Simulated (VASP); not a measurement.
# SnS2 (Berndtite-2T): structure and properties in VASP, part 3 of 5

What structure and properties does PBE + D3(BJ) give SnS2 (Berndtite-2T), and how near are they to the measured ones? The start is a cell from a database of measured crystal structures.

VASP 6.6.1; PBE with D3(BJ); plane waves and PAW (Sn_d, S).

So far, gap on the k-mesh (eV): step 2 (full relaxation (PBE + D3(BJ))) 1.33. The relaxed cell has a = 3.666, c = 5.807 Å (conventional setting).

The database entry behind the starting cell differs from later determinations by our own check (c about 0.5 % short), so it need not match the best structure at ambient conditions.

## (5) Density of states (PBE + D3(BJ))

Here the states are counted by energy and projected on the atoms. The mesh is finer than in the run before.

Input file INCAR:

```
SYSTEM = SnS2
PREC = Accurate
ENCUT = 400
EDIFF = 1E-06
NELM = 100
ISMEAR = -5
SIGMA = 0.05
LREAL = .FALSE.
ALGO = Normal
GGA = PE
IVDW = 12
NBANDS = 26
LORBIT = 11
LWAVE = .FALSE.
LCHARG = .FALSE.
KPAR = 2
NEDOS = 2001
```

Input file POSCAR:

```
SnS2
1.0
    3.6656858516      0.0000000000      0.0000000000
   -1.8328429258      3.1745770698      0.0000000000
    0.0000000000      0.0000000000      5.8070659401
Sn S
1 2
Direct
    0.0000000000      0.0000000000      0.0000000000
    0.3333333333      0.6666666667      0.2547193894
    0.6666666667      0.3333333333      0.7452806106
```

Input file KPOINTS:

```
Automatic mesh
0
Gamma
12 12 7
0 0 0
```

PAW data sets: Sn_d and S (PBE family, release 64).

The run is started by

```console
$ mpirun -np 2 vasp_std
```

Log:

```text
[... set-up lines as in an earlier step ...]
 entering main loop
       N       E                     dE             d eps       ncg     rms          rms(c)
DAV:   1     0.191551187798E+03    0.19155E+03   -0.10079E+04  6272   0.101E+03
DAV:   2     0.101045518882E+02   -0.18145E+03   -0.16983E+03  6346   0.311E+02
DAV:   3    -0.128679669602E+02   -0.22973E+02   -0.22637E+02  7164   0.921E+01
DAV:   4    -0.136312641508E+02   -0.76330E+00   -0.76217E+00  7234   0.180E+01
DAV:   5    -0.136514835115E+02   -0.20219E-01   -0.20216E-01  8126   0.296E+00    0.866E+00
DAV:   6    -0.131735811712E+02    0.47790E+00   -0.80834E-01  8666   0.804E+00    0.612E+00
DAV:   7    -0.131484540835E+02    0.25127E-01   -0.23514E-01  7324   0.247E+00    0.212E+00
DAV:   8    -0.131480999657E+02    0.35412E-03   -0.22252E-02  7942   0.118E+00    0.564E-01
DAV:   9    -0.131484401517E+02   -0.34019E-03   -0.21730E-03  6590   0.302E-01    0.167E-01
DAV:  10    -0.131484351810E+02    0.49707E-05   -0.28031E-04  7502   0.897E-02    0.633E-02
DAV:  11    -0.131484881433E+02   -0.52962E-04   -0.65719E-05  6322   0.422E-02    0.186E-02
DAV:  12    -0.131484880814E+02    0.61857E-07   -0.28194E-06  7358   0.943E-03
   1 F= -.14134893E+02 E0= -.14134893E+02  d E =0.000000E+00
```

It took 53 s on 2 MPI ranks of AMD EPYC 7R43, shared host; peak memory 0.42 GiB.

From OUTCAR (step 5):

```text
   k-points           NKPTS =    112   k-points in BZ     NKDIM =    112   number of bands    NBANDS=     26

   NELECT =      26.0000    total number of electrons

 E-fermi :   4.8757

 k-point     1 :       0.0000    0.0000    0.0000
  band No.  band energies     occupation
    ...
      9       4.1315      2.00000
     10       4.1315      2.00000
     11       4.3688      2.00000
     12       4.3688      2.00000
     13       4.8520      2.00000
     14       6.5943      0.00000
     15       8.3882      0.00000
     16      10.1823      0.00000
     17      10.1823      0.00000
     18      13.8169      0.00000
    ...

 Edisp (eV)   -0.98640

  Total       0.02341     0.02341    -0.01660     0.00000     0.00000    -0.00000
  in kB       0.55505     0.55505    -0.39369     0.00000     0.00000    -0.00000
  external pressure =        0.24 kB  Pullay stress =        0.00 kB

 POSITION                                       TOTAL-FORCE (eV/Angst)
 -----------------------------------------------------------------------------------
      0.00000      0.00000      0.00000         0.000000      0.000000      0.000000
     -0.00000      2.11638      1.47917         0.000000     -0.000000     -0.002455
      1.83284      1.05819      4.32789        -0.000000     -0.000000      0.002455
 -----------------------------------------------------------------------------------
    total drift:                               -0.000000      0.000000      0.000000

  FREE ENERGIE OF THE ION-ELECTRON SYSTEM (eV)
  ---------------------------------------------------
  free  energy   TOTEN  =       -14.1348925431 eV

  energy  without entropy=      -14.1348925431  energy(sigma->0) =      -14.13489254

[... 6 parts as in an earlier step ...]

[... 10 further parts left out ...]
```

This step gave:

| Property | Result |
| --- | --- |
| irreducible k-points | 112 |
| Fermi energy | 4.876 eV |
| pressure | 0.02388 GPa |
| valence top at k | 0.08333, 0, 0 |
| conduction bottom at k | 0, 0.4167, 0.2857 |
| gap on the k-mesh | 1.277 eV |

The density of states has structure finer than the step of the table below, so its rows give means over 0.5 eV, whole bins alone (the curve runs from -12.0 to 9.22 eV). Peaks (eV: height): total -11.27: 7.67, -2.54: 2.77, -0.46: 5.47, 5.94: 4.55; S p -2.54: 1.06, -0.46: 3.03, 2.48: 0.765, 6.03: 0.664; Sn p -2.54: 0.399, 5.16: 0.758, 5.94: 1.26; Sn s -6.95: 1.05, 2.48: 0.535; S s -11.27: 4.99.

States under -12.0 eV and over 9.2 eV are left out. Table of density of states by energy, zero at the valence-band top; means over each step; values in states/eV/cell:

```csv
energy (eV),total,S p,Sn p,Sn s,S s
-11.5,3.14,0.0140,0.0778,0.0350,2.02
-11.0,0.769,0.00365,0.0143,0.00997,0.503
-10.5,0,0,0,0,0
-10.0,0,0,0,0,0
-9.5,0,0,0,0,0
-9.0,0,0,0,0,0
-8.5,0,0,0,0,0
-8.0,0,0,0,0,0
-7.5,0.00290,4.1e-4,0,0.00148,3.8e-5
-7.0,1.40,0.200,0.00255,0.648,0.0800
-6.5,0.907,0.129,0.00442,0.383,0.0952
-6.0,0.757,0.110,0.00303,0.285,0.118
-5.5,0.687,0.108,0.00127,0.220,0.130
-5.0,0.275,0.0512,0.0104,0.0653,0.0513
-4.5,1.14,0.342,0.189,0.00283,0.0283
-4.0,1.54,0.483,0.248,0.00202,0.0324
-3.5,1.38,0.458,0.210,0.00658,0.0303
-3.0,2.00,0.721,0.294,0.0102,0.0312
-2.5,2.50,0.963,0.353,0.0104,0.0385
-2.0,1.83,0.759,0.219,0.00790,0.0308
-1.5,1.80,0.833,0.124,0.00665,0.0158
-1.0,3.06,1.53,0.114,0.0129,0.0225
-0.5,4.16,2.28,0.0441,0.00664,0.0183
0.0,0.470,0.268,0.00717,1.8e-4,0.00326
0.5,0,0,0,0,0
1.0,4.7e-4,1.3e-4,0,1.3e-4,6.8e-6
1.5,0.502,0.149,0.00572,0.132,0.00829
2.0,1.49,0.499,0.0240,0.384,0.0156
2.5,1.76,0.642,0.0379,0.455,0.0345
3.0,0.237,0.0869,0.00530,0.0620,0.00899
3.5,0.0196,8.6e-4,0.00559,2.7e-5,0.00221
4.0,0.181,0.0115,0.0523,2.7e-4,0.0188
4.5,0.960,0.102,0.233,0.00618,0.0791
5.0,2.06,0.267,0.533,0.0100,0.127
5.5,1.89,0.272,0.561,0.00366,0.0717
6.0,3.60,0.554,1.01,0.00533,0.0660
6.5,2.96,0.547,0.666,0.00751,0.0294
7.0,2.45,0.380,0.369,0.00873,0.0121
7.5,1.37,0.166,0.159,0.00432,0.00627
8.0,0.640,0.0369,0.0219,0.00175,0.00269
8.5,1.29,0.0865,0.0340,0.00368,0.00793
```

The gap on this mesh is 1.28 eV. In the top eV of the valence band the largest shares in the PAW spheres are S p 54 %; in the lowest eV of the conduction band, S p 33 % and Sn s 26 %. The rest lies in smaller channels or between the spheres.

## (6) Zone-centre phonons (PBE + D3(BJ))

Zone-centre modes test whether the atoms sit at a minimum within this cell. IBRION = 6 takes the force constants from differences of forces between displaced cells, so the forces must be tight.

Input file INCAR:

```
SYSTEM = SnS2
PREC = Accurate
ENCUT = 400
EDIFF = 1E-08
NELM = 100
ISMEAR = 0
SIGMA = 0.05
LREAL = .FALSE.
ALGO = Normal
GGA = PE
IVDW = 12
NBANDS = 19
LORBIT = 11
LWAVE = .FALSE.
LCHARG = .FALSE.
KPAR = 2
IBRION = 6
NFREE = 2
POTIM = 0.015
ISIF = 2
NSW = 1
```

POSCAR is that of step 5.

Input file KPOINTS:

```
Automatic mesh
0
Gamma
14 14 8
0 0 0
```

The run is started by

```console
$ mpirun -np 2 vasp_std
```

Log:

```text
[... set-up lines as in an earlier step ...]
 entering main loop
       N       E                     dE             d eps       ncg     rms          rms(c)
DAV:   1     0.188367114909E+03    0.18837E+03   -0.10875E+04  6510   0.138E+03
DAV:   2     0.709057386577E+01   -0.18128E+03   -0.17524E+03  6971   0.357E+02
DAV:   3    -0.129731978341E+02   -0.20064E+02   -0.19694E+02  7889   0.111E+02
DAV:   4    -0.136335216614E+02   -0.66032E+00   -0.65906E+00  7897   0.214E+01
DAV:   5    -0.136517599487E+02   -0.18238E-01   -0.18236E-01  9124   0.353E+00    0.865E+00
DAV:   6    -0.131729267497E+02    0.47883E+00   -0.10217E+00  9716   0.111E+01    0.623E+00
DAV:   7    -0.131486454103E+02    0.24281E-01   -0.28814E-01  7659   0.341E+00    0.205E+00
DAV:   8    -0.131480592188E+02    0.58619E-03   -0.26162E-02  8561   0.160E+00    0.632E-01
DAV:   9    -0.131484423418E+02   -0.38312E-03   -0.27709E-03  7420   0.400E-01    0.159E-01
DAV:  10    -0.131484436499E+02   -0.13080E-05   -0.35999E-04  8225   0.130E-01    0.665E-02
DAV:  11    -0.131484973369E+02   -0.53687E-04   -0.76783E-05  6956   0.544E-02    0.207E-02
DAV:  12    -0.131484976636E+02   -0.32672E-06   -0.33635E-06  8554   0.130E-02    0.157E-02
DAV:  13    -0.131484994637E+02   -0.18001E-05   -0.35501E-06  6963   0.135E-02    0.624E-03
DAV:  14    -0.131484994687E+02   -0.49918E-08   -0.85800E-08  8197   0.203E-03
   1 F= -.14134904E+02 E0= -.14134904E+02  d E =-.644264E-14
 Found     4 degrees of freedom:
 Finite differences POTIM= 0.01500 DOF=   4
 bond charge predicted
       N       E                     dE             d eps       ncg     rms          rms(c)
DAV:   1    -0.131449401862E+02    0.35593E-02   -0.10820E+00 20514   0.577E+00    0.198E-01
DAV:   2    -0.131477727584E+02   -0.28326E-02   -0.28772E-02 20868   0.124E+00    0.548E-02
DAV:   3    -0.131477959563E+02   -0.23198E-04   -0.26959E-04 22548   0.129E-01    0.468E-02
DAV:   4    -0.131478016712E+02   -0.57148E-05   -0.25326E-05 23116   0.451E-02    0.209E-02
DAV:   5    -0.131478030516E+02   -0.13804E-05   -0.15701E-06 21711   0.102E-02    0.309E-03
DAV:   6    -0.131478030754E+02   -0.23887E-07   -0.10280E-07 20367   0.253E-03    0.172E-03
DAV:   7    -0.131478030549E+02    0.20530E-07   -0.31864E-08 17046   0.155E-03    0.400E-04
DAV:   8    -0.131478030605E+02   -0.55816E-08   -0.32033E-09  9744   0.523E-04
   2 F= -.14134209E+02 E0= -.14134209E+02  d E =-.621441E-14
[...]
3 F= -.14134209E+02 E0= -.14134209E+02  d E =-.619664E-14
[...]
4 F= -.14132979E+02 E0= -.14132979E+02  d E =-.764999E-14
[...]
5 F= -.14132979E+02 E0= -.14132979E+02  d E =-.764553E-14
[...]
6 F= -.14134452E+02 E0= -.14134452E+02  d E =-.101439E-14
[...]
7 F= -.14134452E+02 E0= -.14134452E+02  d E =-.101439E-14
[...]
8 F= -.14133769E+02 E0= -.14133769E+02  d E =-.379110E-12
 Finite differences progress:
  Degree of freedom:   4/  4
  Displacement:        1/  2
  Total:               7/  8
 bond charge predicted
       N       E                     dE             d eps       ncg     rms          rms(c)
DAV:   1    -0.131444888623E+02    0.26899E-02   -0.92584E-01  6384   0.401E+00    0.618E-01
DAV:   2    -0.131476732161E+02   -0.31844E-02   -0.41403E-02  7470   0.121E+00    0.118E-01
DAV:   3    -0.131476668263E+02    0.63898E-05   -0.16120E-03  8110   0.257E-01    0.894E-02
DAV:   4    -0.131476204357E+02    0.46391E-04   -0.12833E-04  7610   0.634E-02    0.561E-02
DAV:   5    -0.131476102517E+02    0.10184E-04   -0.36303E-05  7989   0.358E-02    0.161E-02
DAV:   6    -0.131476107171E+02   -0.46535E-06   -0.12424E-05  8473   0.206E-02    0.173E-02
DAV:   7    -0.131476105454E+02    0.17165E-06   -0.52889E-06  6875   0.130E-02    0.424E-03
DAV:   8    -0.131476106399E+02   -0.94473E-07   -0.53145E-07  7372   0.463E-03    0.351E-03
DAV:   9    -0.131476106761E+02   -0.36181E-07   -0.53586E-08  7701   0.158E-03    0.121E-03
DAV:  10    -0.131476106697E+02    0.63314E-08   -0.25476E-08  5709   0.929E-04
   9 F= -.14133828E+02 E0= -.14133828E+02  d E =-.618977E-15
 Finite differences progress:
  Degree of freedom:   4/  4
  Displacement:        2/  2
  Total:               8/  8
```

The job ended after 14 min (2 MPI ranks; peak memory 1.9 GiB; 28 min of CPU time).

OUTCAR, selected parts (step 6):

```text
   k-points           NKPTS =    168   k-points in BZ     NKDIM =    168   number of bands    NBANDS=     19

   NELECT =      26.0000    total number of electrons

 Edisp (eV)   -0.98659

 E-fermi :   5.1185

 k-point     1 :       0.0000    0.0000    0.0000
  band No.  band energies     occupation
    ...
      9       4.1047      2.00000
     10       4.1047      2.00000
     11       4.3599      2.00000
     12       4.3599      2.00000
     13       4.8558      2.00000
     14       6.6082      0.00000
     15       8.3694      0.00000
     16      10.1702      0.00000
     17      10.1702      0.00000
     18      13.8321      0.00000
    ...

 Edisp (eV)   -0.98622

  Total       0.11352     0.11352     0.19499     0.00000     0.00000     0.00000
  in kB       2.69134     2.69134     4.62312     0.00000     0.00000     0.00000
  external pressure =        3.34 kB  Pullay stress =        0.00 kB

 POSITION                                       TOTAL-FORCE (eV/Angst)
 -----------------------------------------------------------------------------------
      0.00000      0.00000      0.00000         0.000000      0.000000     -0.129556
     -0.00000      2.11638      1.46417        -0.000000      0.000000      0.147106
      1.83284      1.05819      4.32789         0.000000     -0.000000     -0.017550
 -----------------------------------------------------------------------------------
    total drift:                                0.000000      0.000000     -0.000038

  FREE ENERGIE OF THE ION-ELECTRON SYSTEM (eV)
  ---------------------------------------------------
  free  energy   TOTEN  =       -14.1338280944 eV

  energy  without entropy=      -14.1338280944  energy(sigma->0) =      -14.13382809

 Eigenvectors and eigenvalues of the dynamical matrix
 ----------------------------------------------------

   1 f  =   10.034115 THz    63.046206 2PiTHz  334.702061 cm-1    41.497748 meV
             X         Y         Z           dx          dy          dz
      0.000000  0.000000  0.000000     0.000000   -0.000000   -0.592712
     -0.000000  2.116385  1.479172     0.000000   -0.000000    0.569514
      1.832843  1.058192  4.327894    -0.000000    0.000000    0.569514

   2 f  =    9.232513 THz    58.009590 2PiTHz  307.963486 cm-1    38.182589 meV
             X         Y         Z           dx          dy          dz
      0.000000  0.000000  0.000000     0.000000   -0.000000    0.000000
     -0.000000  2.116385  1.479172     0.000000   -0.000000    0.707107
      1.832843  1.058192  4.327894    -0.000000    0.000000   -0.707107

   3 f  =    6.201216 THz    38.963391 2PiTHz  206.850308 cm-1    25.646158 meV
             X         Y         Z           dx          dy          dz
      0.000000  0.000000  0.000000    -0.000000    0.000000   -0.000000
     -0.000000  2.116385  1.479172     0.000003    0.707107   -0.000000
      1.832843  1.058192  4.327894    -0.000003   -0.707107   -0.000000

   4 f  =    6.201216 THz    38.963391 2PiTHz  206.850308 cm-1    25.646158 meV
             X         Y         Z           dx          dy          dz
      0.000000  0.000000  0.000000    -0.000000    0.000000   -0.000000
     -0.000000  2.116385  1.479172    -0.707107    0.000003    0.000000
      1.832843  1.058192  4.327894     0.707107   -0.000003   -0.000000

   5 f  =    6.040132 THz    37.951272 2PiTHz  201.477132 cm-1    24.979969 meV
             X         Y         Z           dx          dy          dz
      0.000000  0.000000  0.000000     0.000004    0.593772   -0.000000
     -0.000000  2.116385  1.479172    -0.000004   -0.568962   -0.000000
      1.832843  1.058192  4.327894    -0.000004   -0.568962   -0.000000

   6 f  =    6.040132 THz    37.951272 2PiTHz  201.477132 cm-1    24.979969 meV
             X         Y         Z           dx          dy          dz
      0.000000  0.000000  0.000000    -0.593772    0.000004   -0.000000
     -0.000000  2.116385  1.479172     0.568962   -0.000004    0.000000
      1.832843  1.058192  4.327894     0.568962   -0.000004   -0.000000

   7 f/i=    0.005849 THz     0.036750 2PiTHz    0.195097 cm-1     0.024189 meV
             X         Y         Z           dx          dy          dz
      0.000000  0.000000  0.000000    -0.000000    0.000000    0.805415
     -0.000000  2.116385  1.479172    -0.000000    0.000000    0.419111
      1.832843  1.058192  4.327894    -0.000000    0.000000    0.419111

   8 f/i=    0.011478 THz     0.072115 2PiTHz    0.382849 cm-1     0.047467 meV
             X         Y         Z           dx          dy          dz
      0.000000  0.000000  0.000000    -0.773984   -0.219960   -0.000000
     -0.000000  2.116385  1.479172    -0.403868   -0.114776   -0.000000
      1.832843  1.058192  4.327894    -0.403868   -0.114776   -0.000000

   9 f/i=    0.011478 THz     0.072115 2PiTHz    0.382849 cm-1     0.047467 meV
             X         Y         Z           dx          dy          dz
      0.000000  0.000000  0.000000     0.219960   -0.773984    0.000000
     -0.000000  2.116385  1.479172     0.114776   -0.403868    0.000000
      1.832843  1.058192  4.327894     0.114776   -0.403868    0.000000

 ELASTIC MODULI CONTR FROM IONIC RELAXATION (kBar)
 Direction    XX          YY          ZZ          XY          YZ          ZX
 --------------------------------------------------------------------------------
 XX        -173.2971   -167.0427   -393.5127     -0.0000     32.5669      0.0000
 YY        -167.0427   -173.2971   -393.5127     -0.0000    -32.5669      0.0000
 ZZ        -393.5127   -393.5127   -909.9862     -0.0000     -0.0000      0.0000
 XY          -0.0000     -0.0000     -0.0000     -3.1272     -0.0000     32.5669
 YZ          32.5669    -32.5669     -0.0000     -0.0000   -339.1510      0.0000
 ZX           0.0000      0.0000      0.0000     32.5669      0.0000   -339.1511
 --------------------------------------------------------------------------------

[... 6 parts as in an earlier step ...]

[... 10 further parts left out ...]
```

CONTCAR:

```
SnS2
   1.00000000000000
     3.6656858516000002    0.0000000000000000    0.0000000000000000
    -1.8328429258000001    3.1745770698000002    0.0000000000000000
     0.0000000000000000    0.0000000000000000    5.8070659401000002
  Sn              S
     1     2
Direct
     0.0000000000000000    0.0000000000000000    0.0000000000000000
     0.3333333332999970    0.6666666667000030    0.2521363293564746
     0.6666666667000030    0.3333333332999970    0.7452806105999983
```

The last energy, forces, stress and levels in OUTCAR belong to the last displaced cell, not to the cell of POSCAR.

This step gave:

| Property | Result |
| --- | --- |
| bands | 19 |
| irreducible k-points | 168 |
| pressure of the cell | 4.32e-4 GPa |
| largest force of the cell | 0.002239 eV/Å |

Transverse limit, no LO-TO splitting. The modes at Γ (shares of kinetic energy by element, %):

```csv
mode,frequency (cm⁻¹),symmetry,Sn %,S %
1,-0.4,acoustic,65,35
2,-0.4,acoustic,65,35
3,-0.2,acoustic,65,35
4,201.5,Eu,35,65
5,201.5,Eu,35,65
6,206.8,Eg,0,100
7,206.8,Eg,0,100
8,308.0,A1g,0,100
9,334.7,A2u,35,65
```

Displacements in mode 5 (201.5 cm⁻¹), the largest set to 1:
```
Sn1  0.00  0.54  0.00
S2   0.00 -1.00  0.00
S3   0.00 -1.00  0.00
```

Displacements in mode 9 (334.7 cm⁻¹), the largest set to 1:
```
Sn1  0.00  0.00 -0.54
S2   0.00  0.00  1.00
S3   0.00  0.00  1.00
```

The three acoustic modes lie within 0.4 cm⁻¹ of zero, and all others are real. By the characters of their eigenvectors the optical modes sort into (cm⁻¹) Raman active: Eg 207, A1g 308; infrared active: Eu 201, A2u 335. With a centre of inversion no mode is active in both.

(Part 3 of 5 ends here.)

[Lines on the potential files, build, host, timing and source positions are cut from VASP's logs without a mark.]

[Logs are printed without paths, hosts, clocks, repeated set-up lines and the standing remarks that a program may print on its own settings, such as how far it seeks lower states.]

[Hosts, paths, dates, database ids (printed as entryN), source tags and the programs' standing remarks are cut or masked in the printed files.]

[A measured line is paired with the nearest computed mode of its activity, which favours agreement.]

[In band tables of VASP the shares of atoms and orbitals are scaled to a sum of 1 inside the atoms' spheres.]
